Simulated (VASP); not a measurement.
A run of VASP 6.6.1 is set up as follows.

INCAR

```
PREC     = Accurate       # precision mode
ENCUT    = 520            # plane-wave cutoff, eV
EDIFF    = 1E-7           # SCF threshold, eV
ISMEAR   = -1             # smearing method
SIGMA    = 0.15           # smearing width, eV
LREAL    = F              # projectors in reciprocal space
LASPH    = T              # aspherical terms in the spheres
NELM     = 150            # most SCF steps
ALGO     = Normal         # electronic algorithm
ISIF     = 2              # what is computed and relaxed
LWAVE    = F              # write WAVECAR
LCHARG   = T              # write CHGCAR
ISPIN    = 2              # spin polarisation
MAGMOM   = 7 0            # initial moments
LORBIT   = 11             # projections on sites
LMAXMIX  = 6              # l up to which the mixer works
GGA      = PS             # functional
LELF     = T              # ELF
LVHAR    = T            
NBANDS   = 22             # bands
```

Contents of KPOINTS:

```
Automatic mesh
0
Gamma
  9 9 9
```

POSCAR

```
GdP
1.0
    0.0000000000      2.9445149691      2.9445149691
    2.9445149691      0.0000000000      2.9445149691
    2.9445149691      2.9445149691      0.0000000000
Gd P
1 1
Direct
    0.0000000000      0.0000000000      0.0000000000
    0.5000000000      0.5000000000      0.5000000000
```

Potentials or basis: VASP PAW PBE potentials, release 64 (Gd, P).

Command:

```console
$ cat potpaw_PBE.64/Gd/POTCAR potpaw_PBE.64/P/POTCAR > POTCAR
$ mpirun -np 1 vasp_std > vasp.out
```

Question: Estimate the net moment.

Answer: 6.97 μB per cell.

Question: Estimate the pressure.

Answer: -8.2 GPa.

Question: Predict the site moments.

Answer: Gd +6.79; P -0.05 μB.

Question: Estimate the band gap on the k mesh.

Answer: Zero (filled and empty bands overlap).

Caveat: the PAW data sets were made with another functional, which shifts forces and pressure a little; spin-orbit coupling is left out, which moves the levels of the heavy elements; a cell with one magnetic atom can't hold antiferromagnetic order, which such compounds often take; semilocal functionals describe open f shells poorly, which spoils levels, moments and volumes. The state reached can hang on the start; a lower one may exist.

Timing: the PBEsol single point behind this (2 atoms in its input) took 2 min (wall time) on one MPI rank of AMD EPYC 9R45 (Zen 5). The host was shared, so the time is rough.
